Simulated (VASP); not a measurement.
## Relaxed cell of ScAs: a test of cutoff and mesh

How far does the relaxed cell of ScAs depend on cutoff and k mesh? The starting structure is a measured crystal structure from the Crystallography Open Database. The first relaxation on each setting starts from this cell expanded by 3 % in volume.

Calculated with VASP 6.6.1; Kohn-Sham DFT with plane waves and PAW; PBEsol.

## Step 1: Set-up

Symmetry: Fm-3m, No. 225, cubic system. The conventional cell has a = 5.464 Å, b = 5.464 Å, c = 5.464 Å, α = 90.00°, β = 90.00°, γ = 90.00°. Nearest to As lie 6 Sc at 2.73 Å. Nearest to Sc lie 6 As at 2.73 Å. Farther neighbours are not listed.

As a file:

```xyz
2
Lattice="0.0000 2.7320 2.7320 2.7320 0.0000 2.7320 2.7320 2.7320 0.0000" Properties=species:S:1:pos:R:3 pbc="T T T"
As    2.7320    2.7320    2.7320
Sc    0.0000    0.0000    0.0000
```

## Step 2: Reference relaxation

This run starts from the cell of an earlier relaxation, which isn't shown; the restart sets up the plane waves anew.

File INCAR:

```
SYSTEM = ScAs
PREC = Accurate
ENCUT = 450
EDIFF = 1E-06
NELM = 100
ISMEAR = 0
SIGMA = 0.05
LREAL = .FALSE.
ALGO = Normal
GGA = PS
NBANDS = 14
LORBIT = 11
LWAVE = .FALSE.
LCHARG = .FALSE.
KPAR = 4
IBRION = 2
NSW = 50
ISIF = 3
EDIFFG = -0.006
```

File POSCAR:

```
ScAs
1.0
    0.0000000000      2.7079852167      2.7079852167
    2.7079852167      0.0000000000      2.7079852167
    2.7079852167      2.7079852167      0.0000000000
As Sc
1 1
Direct
    0.5000000000      0.5000000000      0.5000000000
    0.0000000000      0.0000000000      0.0000000000
```

File KPOINTS:

```
Automatic mesh
0
Gamma
10 10 10
0 0 0
```

PAW data sets: As and Sc_sv (PBE family, release 64).

Command:

```
$ mpirun -np 4 vasp_std
```

Log:

```text
[banner, memory and clock lines left out]
running    4 mpi-ranks, on    1 nodes
 distrk:  each k-point on    1 cores,    4 groups
 distr:  one band on    1 cores,    1 groups

 POSCAR found type information on POSCAR AsSc
 POSCAR found :  2 types and       2 ions
|                                                                             |
|               ----> ADVICE to this user running VASP <----                  |
|                                                                             |
|     You enforced a specific xc type in the INCAR file but a different       |
|     [... a line on the potential file left out ...]
|     I HOPE YOU KNOW WHAT YOU ARE DOING!                                     |
|                                                                             |

 LDA part: xc-table for (Slater+PW92), standard interpolation
 POSCAR, INCAR and KPOINTS ok, starting setup
 FFT: planning ... GRIDC
 FFT: planning ... GRID_SOFT
 FFT: planning ... GRID
 WAVECAR not read
 entering main loop
       N       E                     dE             d eps       ncg     rms          rms(c)
DAV:   1     0.103972475214E+03    0.10397E+03   -0.65282E+03  1332   0.100E+03
DAV:   2    -0.110802357350E+02   -0.11505E+03   -0.10964E+03  1328   0.319E+02
DAV:   3    -0.162728048720E+02   -0.51926E+01   -0.50217E+01  1984   0.664E+01
DAV:   4    -0.164249257935E+02   -0.15212E+00   -0.15206E+00  1522   0.106E+01
DAV:   5    -0.164285341460E+02   -0.36084E-02   -0.36083E-02  1882   0.155E+00    0.871E+00
DAV:   6    -0.145744309606E+02    0.18541E+01   -0.34533E+00  2066   0.259E+01    0.255E+00
DAV:   7    -0.145459394565E+02    0.28492E-01   -0.13631E-01  1898   0.324E+00    0.155E+00
DAV:   8    -0.145357449122E+02    0.10195E-01   -0.26611E-02  1548   0.154E+00    0.312E-01
DAV:   9    -0.145349326221E+02    0.81229E-03   -0.18529E-03  1962   0.662E-01    0.169E-01
DAV:  10    -0.145350263436E+02   -0.93721E-04   -0.44609E-04  2014   0.298E-01    0.100E-01
DAV:  11    -0.145349294710E+02    0.96873E-04   -0.17016E-04  1960   0.236E-01    0.983E-03
DAV:  12    -0.145349298199E+02   -0.34890E-06   -0.48832E-06  1974   0.259E-02
   1 F= -.14534930E+02 E0= -.14534410E+02  d E =-.145349E+02
 curvature:   0.00 expect dE= 0.000E+00 dE for cont linesearch  0.000E+00
 trial: gam= 0.00000 g(F)=  0.170E-61 g(S)=  0.444E-04 ort = 0.000E+00 (trialstep = 0.100E+01)
 search vector abs. value=  0.444E-04
 bond charge predicted
       N       E                     dE             d eps       ncg     rms          rms(c)
DAV:   1    -0.145352464287E+02   -0.31696E-03   -0.90017E-03  1498   0.138E+00    0.141E-01
DAV:   2    -0.145349410891E+02    0.30534E-03   -0.58468E-04  1670   0.446E-01    0.379E-02
DAV:   3    -0.145349029341E+02    0.38155E-04   -0.63176E-05  1576   0.611E-02    0.169E-02
DAV:   4    -0.145348962864E+02    0.66476E-05   -0.25776E-05  2080   0.492E-02    0.890E-03
DAV:   5    -0.145348965551E+02   -0.26868E-06   -0.29614E-07   718   0.665E-03
   2 F= -.14534897E+02 E0= -.14534384E+02  d E =0.332648E-04
 trial-energy change:    0.000033  1 .order    0.000013   -0.000044    0.000071
 step:   0.2116(harm=  0.3845)  dis= 0.00000  next Energy=   -14.534934 (dE=-0.451E-05)
 bond charge predicted
       N       E                     dE             d eps       ncg     rms          rms(c)
DAV:   1    -0.145351457904E+02   -0.24950E-03   -0.57587E-03  1522   0.111E+00    0.111E-01
DAV:   2    -0.145349564173E+02    0.18937E-03   -0.36560E-04  1678   0.354E-01    0.297E-02
DAV:   3    -0.145349330107E+02    0.23407E-04   -0.38541E-05  1508   0.472E-02    0.135E-02
DAV:   4    -0.145349284862E+02    0.45246E-05   -0.16293E-05  2104   0.394E-02    0.706E-03
DAV:   5    -0.145349281248E+02    0.36133E-06   -0.18858E-07   676   0.528E-03
   3 F= -.14534928E+02 E0= -.14534410E+02  d E =0.169505E-05
 curvature:  -0.18 expect dE=-0.435E-06 dE for cont linesearch -0.435E-06
 trial: gam= 0.00000 g(F)=  0.209E-61 g(S)=  0.246E-05 ort =-0.104E-04 (trialstep = 0.842E+00)
 search vector abs. value=  0.246E-05
 reached required accuracy - stopping structural energy minimisation
```

Elapsed: 13 s, on 4 MPI ranks of AMD EPYC 7R13 (Zen 3), shared host; peak memory 0.57 GiB.

The logs omit lines about the potential files and the build; timing stands in the text.

From OUTCAR (step 2):

```text
ion  position               nearest neighbor table
   1  0.500  0.500  0.500-   2 2.71   2 2.71   2 2.71   2 2.71   2 2.71   2 2.71
   2  0.000  0.000  0.000-   1 2.71   1 2.71   1 2.71   1 2.71   1 2.71   1 2.71

  LATTYP: Found a face centered cubic cell.
 ALAT       =     5.4159704334

 Subroutine GETGRP returns: Found 48 space group operations
 (whereof 48 operations were pure point group operations)

The static configuration has the point symmetry O_h .

 Found     47 irreducible k-points:

   k-points           NKPTS =     47   k-points in BZ     NKDIM =     47   number of bands    NBANDS=     14

   dimension x,y,z NGX =    28 NGY =   28 NGZ =   28
   dimension x,y,z NGXF=    56 NGYF=   56 NGZF=   56

   ENCUT  =  450.0 eV  33.07 Ry    5.75 a.u.   6.62  6.62  6.62*2*pi/ulx,y,z

   NELECT =      16.0000    total number of electrons

 k-points in reciprocal lattice and weights: Automatic mesh
   0.00000000  0.00000000  0.00000000       0.001
   0.10000000  0.00000000  0.00000000       0.008
   0.20000000  0.00000000  0.00000000       0.008
   0.30000000  0.00000000  0.00000000       0.008
   0.40000000  0.00000000  0.00000000       0.008
   0.50000000  0.00000000  0.00000000       0.004
   0.10000000  0.10000000  0.00000000       0.006
   0.20000000  0.10000000  0.00000000       0.024
   0.30000000  0.10000000  0.00000000       0.024
[...]
-0.30000000  0.40000000  0.20000000       0.024
  -0.30000000  0.50000000  0.20000000       0.012

 average (electrostatic) potential at core
       1 -48.4622       2 -45.7328

 E-fermi :   5.0718

 k-point     1 :       0.0000    0.0000    0.0000
  band No.  band energies     occupation
      1     -44.2178      2.00000
      2     -22.9172      2.00000
      3     -22.9172      2.00000
      4     -22.9172      2.00000
      5      -6.7584      2.00000
      6       5.9935      0.00000
      7       5.9935      0.00000
      8       5.9935      0.00000
      9       6.0222      0.00000
     10       6.0222      0.00000
    ...

 k-point     2 :       0.1000    0.0000    0.0000
  band No.  band energies     occupation
    ...
      2     -22.9280      2.00000
      3     -22.9180      2.00000
      4     -22.9180      2.00000
      5      -6.6325      2.00000
      6       4.7120      2.00000
      7       5.0986      0.44979
      8       5.0986      0.44979
      9       6.1845      0.00000
     10       6.1845      0.00000
     11       6.5929      0.00000
    ...

 k-point     3 :       0.2000    0.0000    0.0000
  band No.  band energies     occupation
    ...
      4     -22.9202      2.00000
      5      -6.2746      2.00000
      6       3.1069      2.00000
      7       4.2203      2.00000
      8       4.2203      2.00000
      9       6.4990      0.00000
     10       6.4990      0.00000
     11       6.8362      0.00000
     12       8.7261      0.00000
     13       8.7261      0.00000
    ...

  Total        0.0058272      0.0058272      0.0058272     -0.0000000      0.0000000      0.0000000
  in kB        0.2351628      0.2351628      0.2351628     -0.0000000      0.0000000      0.0000000
  external PRESSURE =       0.2351628 kB  Pullay stress =       0.0000000 kB

  energy-cutoff  :      450.00
  volume of cell :       39.70
      direct lattice vectors                 reciprocal lattice vectors
     0.000000000  2.707642929  2.707642929    -0.184662458  0.184662458  0.184662458
     2.707642929  0.000000000  2.707642929     0.184662458 -0.184662458  0.184662458
     2.707642929  2.707642929 -0.000000000     0.184662458  0.184662458 -0.184662458

 POSITION                                       TOTAL-FORCE (eV/Angst)
 -----------------------------------------------------------------------------------
      2.70764      2.70764      2.70764        -0.000000     -0.000000     -0.000000
      0.00000      0.00000      0.00000         0.000000      0.000000      0.000000
 -----------------------------------------------------------------------------------
    total drift:                               -0.000000      0.000000      0.000000

  FREE ENERGIE OF THE ION-ELECTRON SYSTEM (eV)
  ---------------------------------------------------
  free  energy   TOTEN  =       -14.5349281248 eV

  energy  without entropy=      -14.5338925888  energy(sigma->0) =      -14.53441036

 reached required accuracy - stopping structural energy minimisation

 total charge
# of ion       s       p       d       tot
------------------------------------------
    1        1.212   1.674   0.020   2.906
    2        2.182   6.154   1.102   9.438
--------------------------------------------------
tot          3.394   7.828   1.122  12.344

[... 3 further parts left out ...]
```

The PAW data sets were made with PBE, which is usual practice but a small mismatch for other functionals. The run keeps the 48 symmetry operations of its start, so it cannot find a distortion of lower symmetry.

The reference relaxation ends at 19.851 Å³ an atom.

## Step 3: Relaxation with a cutoff of 220 eV

Against step 2 the input has ENCUT = 220. This run starts from the cell of an earlier relaxation, which isn't shown; the restart sets up the plane waves anew.

Edit INCAR of step 2 so:

```diff
@@ -2,3 +2,3 @@
 PREC = Accurate
-ENCUT = 450
+ENCUT = 220
 EDIFF = 1E-06
```

File POSCAR:

```
ScAs
1.0
    0.0000000000      2.6987101041      2.6987101041
    2.6987101041      0.0000000000      2.6987101041
    2.6987101041      2.6987101041      0.0000000000
As Sc
1 1
Direct
    0.5000000000      0.5000000000      0.5000000000
    0.0000000000      0.0000000000      0.0000000000
```

KPOINTS is that of step 2.

Command:

```
$ mpirun -np 4 vasp_std
```

Log:

```text
[banner, memory and clock lines left out]
running    4 mpi-ranks, on    1 nodes
[...]
[... a notice as in an earlier step ...]

 LDA part: xc-table for (Slater+PW92), standard interpolation
 POSCAR, INCAR and KPOINTS ok, starting setup
[...]
entering main loop
       N       E                     dE             d eps       ncg     rms          rms(c)
DAV:   1     0.556791256409E+02    0.55679E+02   -0.46421E+03  1372   0.587E+02
DAV:   2    -0.138067637345E+02   -0.69486E+02   -0.66334E+02  1406   0.231E+02
DAV:   3    -0.163236513252E+02   -0.25169E+01   -0.24549E+01  1762   0.393E+01
DAV:   4    -0.163870513923E+02   -0.63400E-01   -0.63389E-01  1438   0.647E+00
[...]
DAV:  10    -0.145185845988E+02   -0.56496E-04   -0.40090E-04  1994   0.233E-01    0.919E-02
DAV:  11    -0.145185097612E+02    0.74838E-04   -0.13182E-04  1932   0.180E-01    0.105E-02
DAV:  12    -0.145185093968E+02    0.36438E-06   -0.35563E-06  1814   0.177E-02
   1 F= -.14518509E+02 E0= -.14518030E+02  d E =-.145185E+02
[...]
DAV:   5    -0.145181050930E+02    0.90702E-05   -0.31406E-05  1756   0.481E-02    0.206E-02
DAV:   6    -0.145181007924E+02    0.43006E-05   -0.89177E-06  1752   0.282E-02    0.311E-03
DAV:   7    -0.145181006563E+02    0.13608E-06   -0.27761E-07   694   0.742E-03
   2 F= -.14518101E+02 E0= -.14517687E+02  d E =0.408740E-03
 trial-energy change:    0.000409  1 .order    0.000221   -0.004139    0.004582
 step:   0.4428(harm=  0.4746)  dis= 0.00000  next Energy=   -14.519410 (dE=-0.900E-03)
[...]
N       E                     dE             d eps       ncg     rms          rms(c)
DAV:   1    -0.145293467308E+02   -0.11246E-01   -0.26552E-01  1438   0.697E+00    0.748E-01
DAV:   2    -0.145206056344E+02    0.87411E-02   -0.16704E-02  1626   0.210E+00    0.198E-01
DAV:   3    -0.145195514312E+02    0.10542E-02   -0.16341E-03  1424   0.289E-01    0.904E-02
DAV:   4    -0.145193564671E+02    0.19496E-03   -0.72088E-04  2038   0.240E-01    0.484E-02
DAV:   5    -0.145193552647E+02    0.12024E-05   -0.11810E-05  1774   0.267E-02    0.136E-02
DAV:   6    -0.145193553783E+02   -0.11361E-06   -0.36628E-06  1488   0.162E-02
   3 F= -.14519355E+02 E0= -.14518905E+02  d E =-.845982E-03
[...]
reached required accuracy - stopping structural energy minimisation
```

Wall time 4 s (4 MPI ranks); peak memory 0.4 GiB.

From OUTCAR (step 3):

```text
  Total       -0.0019000     -0.0019000     -0.0019000      0.0000000     -0.0000000      0.0000000
  in kB       -0.0780382     -0.0780382     -0.0780382      0.0000000     -0.0000000      0.0000000
  external PRESSURE =      -0.0780382 kB  Pullay stress =       0.0000000 kB

 POSITION                                       TOTAL-FORCE (eV/Angst)
 -----------------------------------------------------------------------------------
      2.69182      2.69182      2.69182         0.000000     -0.000000      0.000000
      0.00000      0.00000      0.00000        -0.000000      0.000000     -0.000000
 -----------------------------------------------------------------------------------
    total drift:                               -0.000000      0.000000      0.000000

  FREE ENERGIE OF THE ION-ELECTRON SYSTEM (eV)
  ---------------------------------------------------
  free  energy   TOTEN  =       -14.5193553783 eV

  energy  without entropy=      -14.5184555657  energy(sigma->0) =      -14.51890547

[... 2 parts as in an earlier step ...]

[... 2 further parts left out ...]
[key lines of the parts left out:]
E-fermi :   5.2097
```

With a cutoff of 220 eV the cell ends at 19.505 Å³ an atom, -1.74 % from the reference.

## Step 4: Relaxation with a 6×6×6 mesh

Against step 2 the input has a 6×6×6 mesh. This run starts from the cell of an earlier relaxation, which isn't shown; the restart sets up the plane waves anew.

Edit INCAR of step 3 so:

```diff
@@ -2,3 +2,3 @@
 PREC = Accurate
-ENCUT = 220
+ENCUT = 450
 EDIFF = 1E-06
```

File POSCAR:

```
ScAs
1.0
    0.0000000000      2.7082445986      2.7082445986
    2.7082445986      0.0000000000      2.7082445986
    2.7082445986      2.7082445986      0.0000000000
As Sc
1 1
Direct
    0.5000000000      0.5000000000      0.5000000000
    0.0000000000      0.0000000000      0.0000000000
```

File KPOINTS:

```
Automatic mesh
0
Gamma
6 6 6
0 0 0
```

Command:

```
$ mpirun -np 4 vasp_std
```

Log:

```text
[... set-up lines as in an earlier step ...]
 entering main loop
       N       E                     dE             d eps       ncg     rms          rms(c)
DAV:   1     0.996767667975E+02    0.99677E+02   -0.66504E+03   456   0.102E+03
DAV:   2    -0.111769526171E+02   -0.11085E+03   -0.10600E+03   448   0.315E+02
DAV:   3    -0.162968455991E+02   -0.51199E+01   -0.49717E+01   714   0.658E+01
DAV:   4    -0.164201404653E+02   -0.12329E+00   -0.12326E+00   526   0.874E+00
[...]
DAV:  12    -0.145280293919E+02    0.91738E-05   -0.84122E-05   676   0.143E-01    0.191E-02
DAV:  13    -0.145280261443E+02    0.32477E-05   -0.45124E-06   660   0.353E-02    0.697E-03
DAV:  14    -0.145280254349E+02    0.70934E-06   -0.81654E-07   432   0.167E-02
   1 F= -.14528025E+02 E0= -.14526999E+02  d E =-.145280E+02
[...]
reached required accuracy - stopping structural energy minimisation
```

Run time: 3.8 s. Hardware: 4 MPI ranks; peak memory 0.51 GiB; 13 s of CPU time.

Parts of OUTCAR (step 4):

```text
  Total       -0.0078360     -0.0078360     -0.0078360      0.0000000     -0.0000000      0.0000000
  in kB       -0.3160175     -0.3160175     -0.3160175      0.0000000     -0.0000000      0.0000000
  external PRESSURE =      -0.3160175 kB  Pullay stress =       0.0000000 kB

 POSITION                                       TOTAL-FORCE (eV/Angst)
 -----------------------------------------------------------------------------------
      2.70824      2.70824      2.70824        -0.000000     -0.000000     -0.000000
      0.00000      0.00000      0.00000         0.000000      0.000000      0.000000
 -----------------------------------------------------------------------------------
    total drift:                               -0.000000      0.000000      0.000000

  FREE ENERGIE OF THE ION-ELECTRON SYSTEM (eV)
  ---------------------------------------------------
  free  energy   TOTEN  =       -14.5280254349 eV

  energy  without entropy=      -14.5259728717  energy(sigma->0) =      -14.52699915

[... 1 part as in an earlier step ...]

[... 3 further parts left out ...]
[key lines of the parts left out:]
E-fermi :   4.7326
```

With a 6×6×6 mesh the cell ends at 19.864 Å³ an atom, +0.07 % from the reference.

(Continued in part 2 of 2.)

[Lines on the potential files, build, host, timing and source positions are cut from VASP's logs without a mark.]

[Logs are printed without paths, hosts, clocks, repeated set-up lines and the standing remarks that a program may print on its own settings, such as how far it seeks lower states.]

[Hosts, paths, dates, database ids (printed as entryN), source tags and the programs' standing remarks are cut or masked in the printed files.]
